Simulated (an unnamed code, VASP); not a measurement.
# ZnNi3C: VASP beside the unnamed code, part 2 of 3

Wanted: the spread between two codes on one cell, functional and k mesh. The cell is taken from a series of runs on this material, whose earlier steps may have relaxed, scaled, displaced or heated it; both programs get it as it stands.

VASP 6.6.1 and the unnamed code.

So far: Set-up; VASP: relaxation of cell and atoms, PBEsol, pair 1.

### Step 3. The unnamed code: relaxation of cell and atoms, PBEsol, pair 1

Level of this step: the unnamed code beside VASP: Kohn-Sham DFT, plane waves, PBEsol (unnamed code).

The unnamed code runs on its PAW soft_1 files.

The same cell, functional, mesh and smearing now go to the unnamed code, which takes its cutoff from its data sets.

Contents of input.yaml:

```yaml
crystal:
  lattice:
    - [2.6302744622, -2.6328149941, 0.0]
    - [2.6302744622, 2.6328149941, 0.0]
    - [0.0, 0.0, 7.4329770345]
  atoms:
    - { symbol: Zn, position: [0.0050521141, 0.9949478859, 0.75] }
    - { symbol: Zn, position: [0.9949478859, 0.0050521141, 0.25] }
    - { symbol: Ni, position: [0.5, 0.0, 0.0] }
    - { symbol: Ni, position: [0.5, 0.0, 0.5] }
    - { symbol: Ni, position: [0.5137185659, 0.4862814341, 0.75] }
    - { symbol: Ni, position: [0.4862814341, 0.5137185659, 0.25] }
    - { symbol: Ni, position: [0.0, 0.5, 0.0] }
    - { symbol: Ni, position: [0.0, 0.5, 0.5] }
    - { symbol: C, position: [0.5, 0.5, 0.0] }
    - { symbol: C, position: [0.5, 0.5, 0.5] }
kpoints:
  mp_grid: { grid: [10, 10, 6] }
hamiltonian:
  xc: pbesol
  pseudopotentials: { kind: paw, paw: { folder: soft_1 }, xc_functional: pbe }
scf:
  occupations: { method: methfessel_paxton, width: 0.2 }
output:
  forces: true
  stress: true
  eigenvalues: true
relax:
  adjacent_minimum: "off"
  f_tol: 0.001
  max_steps: 60
  cell: { stress_tol: 0.01 }
```

On the command line:

```bash
$ dft run input.yaml --threads 4 --pin off --max-ram 10240MiB --backend cpu --events-out ev --progress --plain --runs-dir out
```

Numbers of over 12 decimals in the logs are rounded to 6 here.

Log:

```text
Engine: dft, x86_64-unknown-linux-gnu
Pseudopotentials: kind: paw
Pseudopotential: Zn, paw, valence charge 12, recommended cutoff 420 eV (normal), soft_1/Zn.paw
Pseudopotential: Ni, paw, valence charge 18, recommended cutoff 420 eV (normal), soft_1/Ni.paw
Pseudopotential: C, paw, valence charge 4, recommended cutoff 420 eV (normal), soft_1/C.paw
Functional definition: PBEsol
  exchange = pbesol_x
  correlation = pbesol_c
Crystal: 10 atoms, lattice volume = 102.947 Å³
Basis set: ecut = 420 eV, 2041 PW (Γ), exchange–correlation on 50×50×100 points (8 copies of the dense FFT grid, shifted against one another)
Bands: 84, of which v1, the nominal top of the filled ones, is band 70 counted from 1 (69 counted from 0)
Symmetry: 8 space group operations
Space group: Cmcm (ITA 63), of the structure as read, at distance tolerance 4.7e-5 Å
k-points: 124 of 600
Non-local potential: Zn, projectors of the file, l = 0: 2, l = 1: 2, l = 2: 3, l = 3: 1
Non-local potential: Ni, projectors of the file, l = 0: 3, l = 1: 2, l = 2: 3, l = 3: 1
Non-local potential: C, projectors of the file, l = 0: 2, l = 1: 2, l = 2: 1
PAW form: soft (Blöchl's): semilocal exchange-correlation on the pseudo side does not see the compensation charge
PAW frozen core: Zn, regenerated for the run's functional, and the local potential with it (the file was generated under x = pbe(κ = 0.804, μ = 0.219515), c = pbe(β = 0.066725))
PAW frozen core: Ni, regenerated for the run's functional, and the local potential with it (the file was generated under x = pbe(κ = 0.804, μ = 0.219515), c = pbe(β = 0.066725))
PAW frozen core: C, regenerated for the run's functional, and the local potential with it (the file was generated under x = pbe(κ = 0.804, μ = 0.219515), c = pbe(β = 0.066725))
PAW one-centre angular grid: Zn, 590 points (default); XC on 64 Gauss nodes
PAW one-centre angular grid: Ni, 590 points (default); XC on 64 Gauss nodes
PAW one-centre angular grid: C, 110 points (default); XC on 64 Gauss nodes
Initial density: superposition of atomic densities (chi_scale 0.1, normalization cell, long waves kept (reshape's long-wave potential 0.01 eV rms))
Initial wavefunctions: pseudopotential atomic-orbital guess
Functional: x = pbesol(κ = 0.804, μ = 0.123457), c = pbesol(β = 0.046)
SCF iter   1: F=—  HF=-41888.045367 eV  |F-HF|=—  |Δ(HF+E_count)|=         —  Δρ=7.30e-2  dr2=6.79e0  ethr=3.10e-3  ⟨swp⟩=5.2  Hψ=37579  notcnv=0  defer=23
preconditioner: auto → Kerker (q_TF=auto, 2.872 Å⁻¹)  [metal: Δε(μ)=0.001 eV  Ē_g=8.714 eV  σ=0.200 eV  W_gap=0.00  n_scr=38 (ndim 8)  ℏωp=35.1 eV  f_vac=0.000  D(μ)=10.33/eV (n_scr^D=150)]
SCF iter   2: F=—  HF=-41886.788715 eV  |F-HF|=—  |Δ(HF+E_count)|=    1.26e0  S|Δr|=    0.00e0  Δρ=3.47e-2  dr2=2.24e0  ethr=3.10e-3  ⟨swp⟩=2.6  Hψ=13280  notcnv=0  defer=622
SCF iter   3: F=—  HF=-41886.200113 eV  |F-HF|=—  |Δ(HF+E_count)|=   5.89e-1  S|Δr|=    0.00e0  Δρ=1.75e-2  dr2=6.44e-1  ethr=1.60e-3  ⟨swp⟩=2.1  Hψ=18083  notcnv=0  defer=602
SCF iter   4: F=—  HF=-41886.036828 eV  |F-HF|=—  |Δ(HF+E_count)|=   1.63e-1  S|Δr|=    0.00e0  Δρ=7.55e-3  dr2=5.13e-2  ethr=4.60e-4  ⟨swp⟩=2.0  Hψ=16203  notcnv=0  defer=602
SCF iter   5: F=—  HF=-41886.031741 eV  |F-HF|=—  |Δ(HF+E_count)|=   5.09e-3  S|Δr|=    0.00e0  Δρ=4.11e-3  dr2=9.53e-3  ethr=3.66e-5  ⟨swp⟩=2.1  Hψ=15704  notcnv=0  defer=580
SCF iter   6: F=—  HF=-41886.029485 eV  |F-HF|=—  |Δ(HF+E_count)|=   2.26e-3  S|Δr|=    0.00e0  Δρ=1.58e-3  dr2=1.25e-3  ethr=6.80e-6  ⟨swp⟩=2.0  Hψ=15343  notcnv=0  defer=580
SCF iter   7: F=—  HF=-41886.029020 eV  |F-HF|=—  |Δ(HF+E_count)|=   4.65e-4  S|Δr|=    0.00e0  Δρ=2.86e-4  dr2=5.28e-5  ethr=8.96e-7  ⟨swp⟩=2.0  Hψ=15287  notcnv=0  defer=580
SCF iter   8: F=—  HF=-41886.028997 eV  |F-HF|=—  |Δ(HF+E_count)|=   2.33e-5  S|Δr|=    0.00e0  Δρ=9.78e-5  dr2=8.50e-6  ethr=3.77e-8  ⟨swp⟩=2.3  Hψ=16262  notcnv=0  defer=580
SCF iter   9: F=—  HF=-41886.028996 eV  |F-HF|=—  |Δ(HF+E_count)|=   8.59e-7  S|Δr|=    0.00e0  Δρ=2.79e-5  dr2=5.27e-7  ethr=6.07e-9  ⟨swp⟩=2.1  Hψ=13705  notcnv=0  defer=580
SCF iter  10: F=—  HF=-41886.028996 eV  |F-HF|=—  |Δ(HF+E_count)|=   9.82e-8  S|Δr|=    0.00e0  Δρ=1.57e-5  dr2=1.51e-7  ethr=7.14e-11  ⟨swp⟩=11.9  Hψ=55624  notcnv=0
SCF iter  11: F=-41886.028996 eV  HF=-41886.028996 eV  |F-HF|=2.16e-9  |Δ(HF+E_count)|=   1.16e-8  S|Δr|=    0.00e0  Δρ=3.02e-6  dr2=5.42e-9  ethr=7.14e-11  ⟨swp⟩=4.0  Hψ=36238  notcnv=0
SCF 1 converged in 11 iterations: F = -41886.028996 eV  dr2 = 5.42e-9
  greatest PAW one-centre occupation: 1.001 electrons in one spin orbital (limit 2), on the Ni atom at site 7 (counted from 0), in its partial waves of l = 1
[...]
Initial density: handed on by an earlier stage of this run
Initial wavefunctions: pseudopotential atomic-orbital guess (no wavefunctions were taken with the density)
iter 1 solved again at ethr=1.65e-6 eV; its pass at ethr=3.10e-3 eV (dr2=2.32e-3 eV) is discarded
SCF iter   1: F=—  HF=-41886.029053 eV  |F-HF|=—  |Δ(HF+E_count)|=         —  Δρ=5.43e-6  dr2=1.74e-8  ethr=1.65e-6  ⟨swp⟩=2.6  Hψ=58460  notcnv=0
eigensolver tolerance schedule: the retry pair's looser diagonalisation over-reported the residual by 133208.78 of it (diagonalisation noise at an unbounded share of the residual, at the tolerance the schedule requests for it); recorded, not acted on — ethr = c·dr2/N_el stays at c = 1.0e-1
preconditioner: auto → Kerker (q_TF=auto, 2.872 Å⁻¹)  [metal: Δε(μ)=0.006 eV  Ē_g=8.885 eV  σ=0.200 eV  W_gap=0.03  n_scr=38 (ndim 8)  ℏωp=35.1 eV  f_vac=0.000  D(μ)=8.85/eV (n_scr^D=116)]
SCF iter   2: F=—  HF=-41886.028996 eV  |F-HF|=—  |Δ(HF+E_count)|=   5.71e-5  S|Δr|=    0.00e0  Δρ=2.42e-6  dr2=3.54e-9  ethr=1.24e-11  ⟨swp⟩=4.3  Hψ=34629  notcnv=0
SCF iter   3: F=—  HF=-41886.028996 eV  |F-HF|=—  |Δ(HF+E_count)|=  2.84e-10  S|Δr|=    0.00e0  Δρ=1.37e-6  dr2=1.41e-9  ethr=2.53e-12  ⟨swp⟩=2.5  Hψ=16595  notcnv=0
SCF iter   4: F=—  HF=-41886.028996 eV  |F-HF|=—  |Δ(HF+E_count)|=  8.73e-11  S|Δr|=    0.00e0  Δρ=4.52e-7  dr2=2.29e-10  ethr=1.01e-12  ⟨swp⟩=2.0  Hψ=11567  notcnv=0
SCF iter   5: F=—  HF=-41886.028996 eV  |F-HF|=—  |Δ(HF+E_count)|=  5.09e-11  S|Δr|=    0.00e0  Δρ=2.23e-7  dr2=5.02e-11  ethr=1.00e-12  ⟨swp⟩=2.0  Hψ=11508  notcnv=0
SCF iter   6: F=—  HF=-41886.028996 eV  |F-HF|=—  |Δ(HF+E_count)|=  1.46e-11  S|Δr|=    0.00e0  Δρ=2.19e-7  dr2=2.33e-11  ethr=1.00e-12  ⟨swp⟩=2.0  Hψ=11110  notcnv=0
SCF iter   7: F=-41886.028996 eV  HF=-41886.028996 eV  |F-HF|=7.28e-12  |Δ(HF+E_count)|=    0.00e0  S|Δr|=    0.00e0  Δρ=6.89e-8  dr2=3.42e-12  ethr=1.00e-12  ⟨swp⟩=5.2  Hψ=49242  notcnv=0
SCF 2 converged in 7 iterations: F = -41886.028996 eV  dr2 = 3.42e-12
relax step   2: F+E_penalty+E_count = -41886.02899620 eV  Δ(F+E_penalty+E_count) = -3.856e-9 eV  max|allowed force component| = 4.596e-5 eV/Å  Δτ_max = 0.0000 Å  P = -0.000 GPa  Ω = 102.947 Å³  stress off target by 1.06e-3 GPa  SCF on the basis re-selected at this cell (its energy is not comparable with the rows above)  (7 SCF iters)
basis re-selected at this cell: Δ(F+E_penalty+E_count) = -3.856e-9 eV, ΔP = -0.000 GPa vs the last step (what re-selecting the basis moved, of the pressure what is left beyond the Pulay correction that the steps carried, after the strain that the cell walked since its last selection, with what the two solves' SCF thresholds leave and, on support functions, any second-order correction that the steps lacked; it is no m [...]
SCF converged after 7 iterations
Stability not checked: this state was not tested for a lower state beside it, because cold or Methfessel-Paxton smearing, or corrected tetrahedra, fill the levels in a way that the test cannot read (fill_not_monotonic; see scf.lower_state_search)
Free energy (F): -41886.028996 eV
Harris-Foulkes:  -41886.028996 eV  (|F-HF|=7.28e-12)
Internal energy: -41886.016481 eV  (E = F + TS)
E sigma→0 (E₀):  -41886.025867 eV
Entropy (-TS):   -0.012515 eV (-1.252 meV/atom)
Fermi energy:    16.029158 eV
--- Per-component energies (eV) ---
  E_band       = -1672.826702
  E_kinetic    = 2520.755118
  E_local      = -21618.811405  (includes V_loc(G=0)·N_el)
  E_nonlocal   = 993.039416
  E_hartree    = 10980.596317
  E_xc         = -927.195262
  E_vxc        = -1097.573730  (∫ρ·V_xc dr)
  E_paw        = -13641.653139  (= ΣΔE_a)
  E_vpaw       = -4431.433770  (= ΣTr[D̂ρ^β])
  E_aug_tail   = 0.004888  (compensation charges beyond the density's cutoff)
  E_ewald      = -20195.573062
  E_core_change = 2.820648  (= ΣΔE_core)
  E_smearing   = -0.012515  (= −TS)
  E_closure    = -0.000000  (closes the sum)
  Σ components = -41886.028996   (vs F -41886.028996, Δ=0.00e0)
--- Forces (eV/Å), atoms counted from 1 ---
  atom   1  Zn     0.00000000    -0.00004596     0.00000000
  atom   2  Zn     0.00000000     0.00004596     0.00000000
  atom   3  Ni     0.00000000     0.00000000     0.00000000
  atom   4  Ni     0.00000000     0.00000000     0.00000000
  atom   5  Ni     0.00000000     0.00000053     0.00000000
  atom   6  Ni     0.00000000    -0.00000053     0.00000000
  atom   7  Ni    -0.00000000    -0.00000000     0.00000000
  atom   8  Ni    -0.00000000    -0.00000000     0.00000000
  atom   9  C      0.00000000     0.00000000     0.00000000
  atom  10  C      0.00000000     0.00000000     0.00000000
  max |Σ_I F_I| component: 2.84e-29 eV/Å
--- Stress (GPa, compression-positive) ---
        0.000331       0.000000       0.000000
        0.000000       0.000732       0.000000
        0.000000       0.000000      -0.001064
  P = ⅓ Tr σ = -0.0000 GPa (-0.000 kbar)
--- Band table (eV; the first three rows and the last of 124) ---
  k-point 0: bands = [... 66 lower, 15.2472, 15.2479, 15.2584, 15.5555, 16.2025, 16.2189, 18.9278, 19.2230, ... 10 higher]
  k-point 1: bands = [... 66 lower, 15.2480, 15.2850, 15.3101, 15.5283, 16.1250, 16.1432, 18.9399, 19.2019, ... 10 higher]
  k-point 2: bands = [... 66 lower, 15.2479, 15.4374, 15.4477, 15.4642, 15.9244, 15.9453, 18.9834, 19.1423, ... 10 higher]
  k-point 123: bands = [... 66 lower, 15.4618, 15.4618, 15.8026, 15.8026, 15.8076, 15.8076, 17.4633, 17.4633, ... 10 higher]
--- Relaxed structure (1 steps of the walk, 1 accepted, 1 SCFs on fresh bases) ---
  F+E_penalty+E_count = -41886.02899620 eV   max|allowed force component| = 4.596e-5 eV/Å   (the final SCF, on the basis selected at the relaxed cell)
  cell:  # Å, volume = 102.9471 Å³
    - [2.6302744622, -2.6328149941, 0.0]
    - [2.6302744622, 2.6328149941, 0.0]
    - [0.0, 0.0, 7.4329770345]
  atoms:
    - { symbol: Zn, position: [0.00505211, 0.9949478859, 0.750000] }
    - { symbol: Zn, position: [0.9949478859, 0.00505211, 0.25] }
    - { symbol: Ni, position: [0.5, 0.0, 0.0] }
    - { symbol: Ni, position: [0.5, 0.0, 0.5] }
    - { symbol: Ni, position: [0.5137185659, 0.4862814341, 0.750000] }
    - { symbol: Ni, position: [0.4862814341, 0.5137185659, 0.25] }
    - { symbol: Ni, position: [0.0, 0.5, 0.0] }
    - { symbol: Ni, position: [0.0, 0.5, 0.5] }
    - { symbol: C, position: [0.5, 0.5, 0.0] }
    - { symbol: C, position: [0.5, 0.5, 0.5] }
```

The job ended after 38 s (4 threads of Intel Xeon Platinum 8375C at 2.90GHz (Ice Lake), shared host; peak memory 1.1 GiB).

Reading the cycles: dr2 is the Hartree energy of the density residual (eV), the measure of convergence; HF is the Harris–Foulkes estimate of the energy, which meets the free energy F at convergence.

### Step 4. Comparison

Known differences besides the potentials themselves: the data sets hold 140 valence electrons in the unnamed code (on its PAW soft_1 files) and 92 in VASP; the cutoff is 420 eV in the unnamed code and 600 eV in VASP; the unnamed code makes its cores anew for this functional, VASP keeps those of its PBE data sets; the unnamed code adds a Pulay correction to the stress that steers its cell, VASP none. Total energies have different zeros and are not compared.

Both answers:

```tsv
quantity	unnamed code	VASP	difference
volume (Å³)	102.95	103.09	-0.14 %
edge a after relaxation, in the typed setting (Å)	3.722	3.723	-0.05 %
edge c after relaxation, in the typed setting (Å)	7.433	7.436	-0.05 %
```

### Step 5. VASP: relaxation of cell and atoms, PBEsol, pair 2

The relaxed volume is the usual yardstick between codes: in a stiff, nearly cubic crystal its relative difference is about their pressure difference at one cell divided by the bulk modulus.

Contents of INCAR:

```
SYSTEM = ZnNi3C
PREC = Accurate
ENCUT = 600
EDIFF = 1E-07
NELM = 120
ISMEAR = 1
SIGMA = 0.2
LREAL = .FALSE.
ALGO = Normal
GGA = PS
NBANDS = 57
LASPH = .TRUE.
LORBIT = 11
LWAVE = .FALSE.
LCHARG = .FALSE.
ISIF = 3
IBRION = 2
NSW = 80
EDIFFG = -0.005
GGA_COMPAT = .FALSE.
NELMIN = 4
KPAR = 2
```

Contents of POSCAR:

```
ZnNi3C
1.0
    7.4354480000      0.0000000000      0.0000000000
    0.0000000000      3.7205780000      0.0000000000
    0.0000000000      0.0000000000      3.7212870000
Zn Ni C
2 6 2
Direct
    0.7500000000      0.0000000000      0.9943417425
    0.2500000000      0.0000000000      0.0056582575
    0.5000000000      0.5000000000      0.0000000000
    0.0000000000      0.5000000000      0.0000000000
    0.7500000000      0.5000000000      0.4846981703
    0.2500000000      0.5000000000      0.5153018297
    0.5000000000      0.0000000000      0.4999998656
    0.0000000000      0.0000000000      0.4999998656
    0.5000000000      0.5000000000      0.4999998656
    0.0000000000      0.5000000000      0.4999998656
```

Contents of KPOINTS:

```
Automatic mesh
0
Gamma
6 10 10
0 0 0
```

Potentials, in the order of the species: Zn, Ni and C (PBE family, release 64).

On the command line:

```bash
$ mpirun -np 2 vasp_std
```

Log:

```text
[banner, memory and clock lines left out]
running    2 mpi-ranks, on    1 nodes
[...]
[... a notice as in an earlier step ...]

 LDA part: xc-table for (Slater+PW92), standard interpolation
 POSCAR, INCAR and KPOINTS ok, starting setup
[...]
entering main loop
       N       E                     dE             d eps       ncg     rms          rms(c)
DAV:   1     0.820879657688E+03    0.82088E+03   -0.44927E+04 16432   0.264E+03
DAV:   2     0.469824275198E+02   -0.77390E+03   -0.73604E+03 16416   0.528E+02
DAV:   3    -0.651663060616E+02   -0.11215E+03   -0.10692E+03 16866   0.217E+02
DAV:   4    -0.728799671954E+02   -0.77137E+01   -0.75327E+01 19463   0.518E+01
[...]
DAV:  18    -0.602438893877E+02    0.17703E-05   -0.37651E-06 23089   0.225E-02    0.120E-02
DAV:  19    -0.602438888531E+02    0.53455E-06   -0.13010E-06 22626   0.135E-02    0.240E-03
DAV:  20    -0.602438888569E+02   -0.38090E-08   -0.35802E-07 14109   0.572E-03
   1 F= -.60243889E+02 E0= -.60238986E+02  d E =-.602439E+02
[...]
DAV:  11    -0.602438803089E+02   -0.41004E-06   -0.80322E-08  8399   0.344E-03    0.631E-04
DAV:  12    -0.602438803056E+02    0.32887E-08   -0.62738E-08  8335   0.304E-03
   2 F= -.60243880E+02 E0= -.60238940E+02  d E =0.855137E-05
 trial-energy change:    0.000009  1 .order    0.000007   -0.000556    0.000570
 step:   0.4916(harm=  0.4940)  dis= 0.00006  next Energy=   -60.244025 (dE=-0.137E-03)
[...]
N       E                     dE             d eps       ncg     rms          rms(c)
DAV:   1    -0.602470223208E+02   -0.31420E-02   -0.35020E-02 16750   0.210E+00    0.457E-01
DAV:   2    -0.602458689302E+02    0.11534E-02   -0.22903E-02 17025   0.190E+00    0.307E-01
DAV:   3    -0.602441754567E+02    0.16935E-02   -0.69869E-03 17058   0.126E+00    0.138E-01
DAV:   4    -0.602442363499E+02   -0.60893E-04   -0.99731E-04 20748   0.518E-01    0.177E-01
[...]
DAV:  10    -0.602440259975E+02    0.19439E-06   -0.10584E-07  8295   0.372E-03    0.100E-03
DAV:  11    -0.602440258494E+02    0.14803E-06   -0.37652E-08  8280   0.160E-03    0.317E-04
DAV:  12    -0.602440258365E+02    0.12888E-07   -0.91861E-09  8272   0.939E-04
   3 F= -.60244026E+02 E0= -.60239105E+02  d E =-.136980E-03
[...]
reached required accuracy - stopping structural energy minimisation
```

Hardware: 2 MPI ranks of Intel Xeon Platinum 8259CL at 2.50GHz (Skylake/Cascade Lake), shared host.

From OUTCAR (step 5):

```text
  Total        0.0045165      0.0044955      0.0019348      0.0000000      0.0000000      0.0000000
  in kB        0.0701931      0.0698668      0.0300700      0.0000000      0.0000000      0.0000000
  external PRESSURE =       0.0567100 kB  Pullay stress =       0.0000000 kB

 POSITION                                       TOTAL-FORCE (eV/Angst)
 -----------------------------------------------------------------------------------
      5.57917      0.00000      3.70190        -0.000000     -0.000000      0.000225
      1.85972      0.00000      0.02107         0.000000     -0.000000     -0.000225
      3.71945      1.86118     -0.00000        -0.000000     -0.000000      0.000000
      0.00000      1.86118     -0.00000        -0.000000     -0.000000      0.000000
      5.57917      1.86118      1.80458        -0.000000      0.000000      0.002399
      1.85972      1.86118      1.91839         0.000000     -0.000000     -0.002399
      3.71945      0.00000      1.86149        -0.000000     -0.000000      0.000000
     -0.00000      0.00000      1.86149        -0.000000     -0.000000      0.000000
      3.71945      1.86118      1.86149         0.000000     -0.000000      0.000000
     -0.00000      1.86118      1.86149         0.000000     -0.000000      0.000000
 -----------------------------------------------------------------------------------
    total drift:                                0.000000     -0.000000      0.000236

  FREE ENERGIE OF THE ION-ELECTRON SYSTEM (eV)
  ---------------------------------------------------
  free  energy   TOTEN  =       -60.2440258365 eV

  energy  without entropy=      -60.2292630357  energy(sigma->0) =      -60.23910490

[... 1 part as in an earlier step ...]

[... 3 further parts left out ...]
[key lines of the parts left out:]
E-fermi :   7.8500
```

### Step 6. The unnamed code: relaxation of cell and atoms, PBEsol, pair 2

The same cell, functional, mesh and smearing now go to the unnamed code, which takes its cutoff from its data sets.

The cell is taken from a series of runs on this material, whose earlier steps may have relaxed, scaled, displaced or heated it; both programs get it as it stands.

input.yaml, the sections that differ from step 3:

```yaml
crystal:
  lattice:
    - [7.4354481966, 0.0, 0.0]
    - [0.0, 3.7205783462, 0.0]
    - [0.0, 0.0, 3.7212867814]
  atoms:
    - { symbol: Zn, position: [0.75, 0.0, 0.9943418751] }
    - { symbol: Zn, position: [0.25, 0.0, 0.0056581249] }
    - { symbol: Ni, position: [0.5, 0.5, 0.0] }
    - { symbol: Ni, position: [0.0, 0.5, 0.0] }
    - { symbol: Ni, position: [0.75, 0.5, 0.4846982511] }
    - { symbol: Ni, position: [0.25, 0.5, 0.5153017489] }
    - { symbol: Ni, position: [0.5, 0.0, 0.5] }
    - { symbol: Ni, position: [0.0, 0.0, 0.5] }
    - { symbol: C, position: [0.5, 0.5, 0.5] }
    - { symbol: C, position: [0.0, 0.5, 0.5] }
kpoints:
  mp_grid: { grid: [6, 10, 10] }
# hamiltonian, scf, output, relax: as in step 3
```

On the command line:

```bash
$ dft run input.yaml --threads 4 --pin off --max-ram 10240MiB --backend cpu --events-out ev --progress --plain --runs-dir out
```

Log:

```text
[...]
Crystal: 10 atoms, lattice volume = 102.946 Å³
Basis set: ecut = 420 eV, 2041 PW (Γ), exchange–correlation on 100×50×50 points (8 copies of the dense FFT grid, shifted against one another)
Bands: 84, of which v1, the nominal top of the filled ones, is band 70 counted from 1 (69 counted from 0)
Symmetry: 8 space group operations
[...]
k-points: 144 of 600
[...]
- { symbol: Zn, position: [0.25, 0.0, 0.0056581249] }
    - { symbol: Ni, position: [0.5, 0.5, 0.0] }
    - { symbol: Ni, position: [0.0, 0.5, 0.0] }
    - { symbol: Ni, position: [0.750000, 0.5, 0.484698] }
    - { symbol: Ni, position: [0.25, 0.5, 0.5153017489] }
    - { symbol: Ni, position: [0.5, 0.0, 0.5] }
    - { symbol: Ni, position: [0.0, 0.0, 0.5] }
    - { symbol: C, position: [0.5, 0.5, 0.5] }
    - { symbol: C, position: [0.0, 0.5, 0.5] }
[key lines of the parts left out:]
SCF converged after 7 iterations
Free energy (F): -41886.028428 eV
Fermi energy:    16.027554 eV
P = ⅓ Tr σ = -0.0018 GPa (-0.018 kbar)
```

It took 40 s on 4 threads of Intel Xeon Platinum 8375C at 2.90GHz (Ice Lake), shared host; peak memory 1.2 GiB.

### Step 7. Side by side

What differs besides the data sets and the points named for the pairs above, as far as they apply: the data sets hold 140 valence electrons in the unnamed code (on its PAW soft_1 files) and 92 in VASP. Total energies have different zeros and are not compared.

Compared:

```tsv
quantity	unnamed code	VASP	difference
volume (Å³)	102.95	103.09	-0.14 %
edge a after relaxation, in the typed setting (Å)	7.435	7.439	-0.05 %
edge b after relaxation, in the typed setting (Å)	3.721	3.722	-0.05 %
```

(Part 2 of 3 ends here.)

[Lines on the potential files, build, host, timing and source positions are cut from VASP's logs without a mark.]

[Logs are printed without paths, hosts, clocks, repeated set-up lines and the standing remarks that a program may print on its own settings, such as how far it seeks lower states.]

[Hosts, paths, dates, database ids (printed as entryN), source tags and the programs' standing remarks are cut or masked in the printed files.]

[VASP runs that did not converge can be left out without a line of their own.]
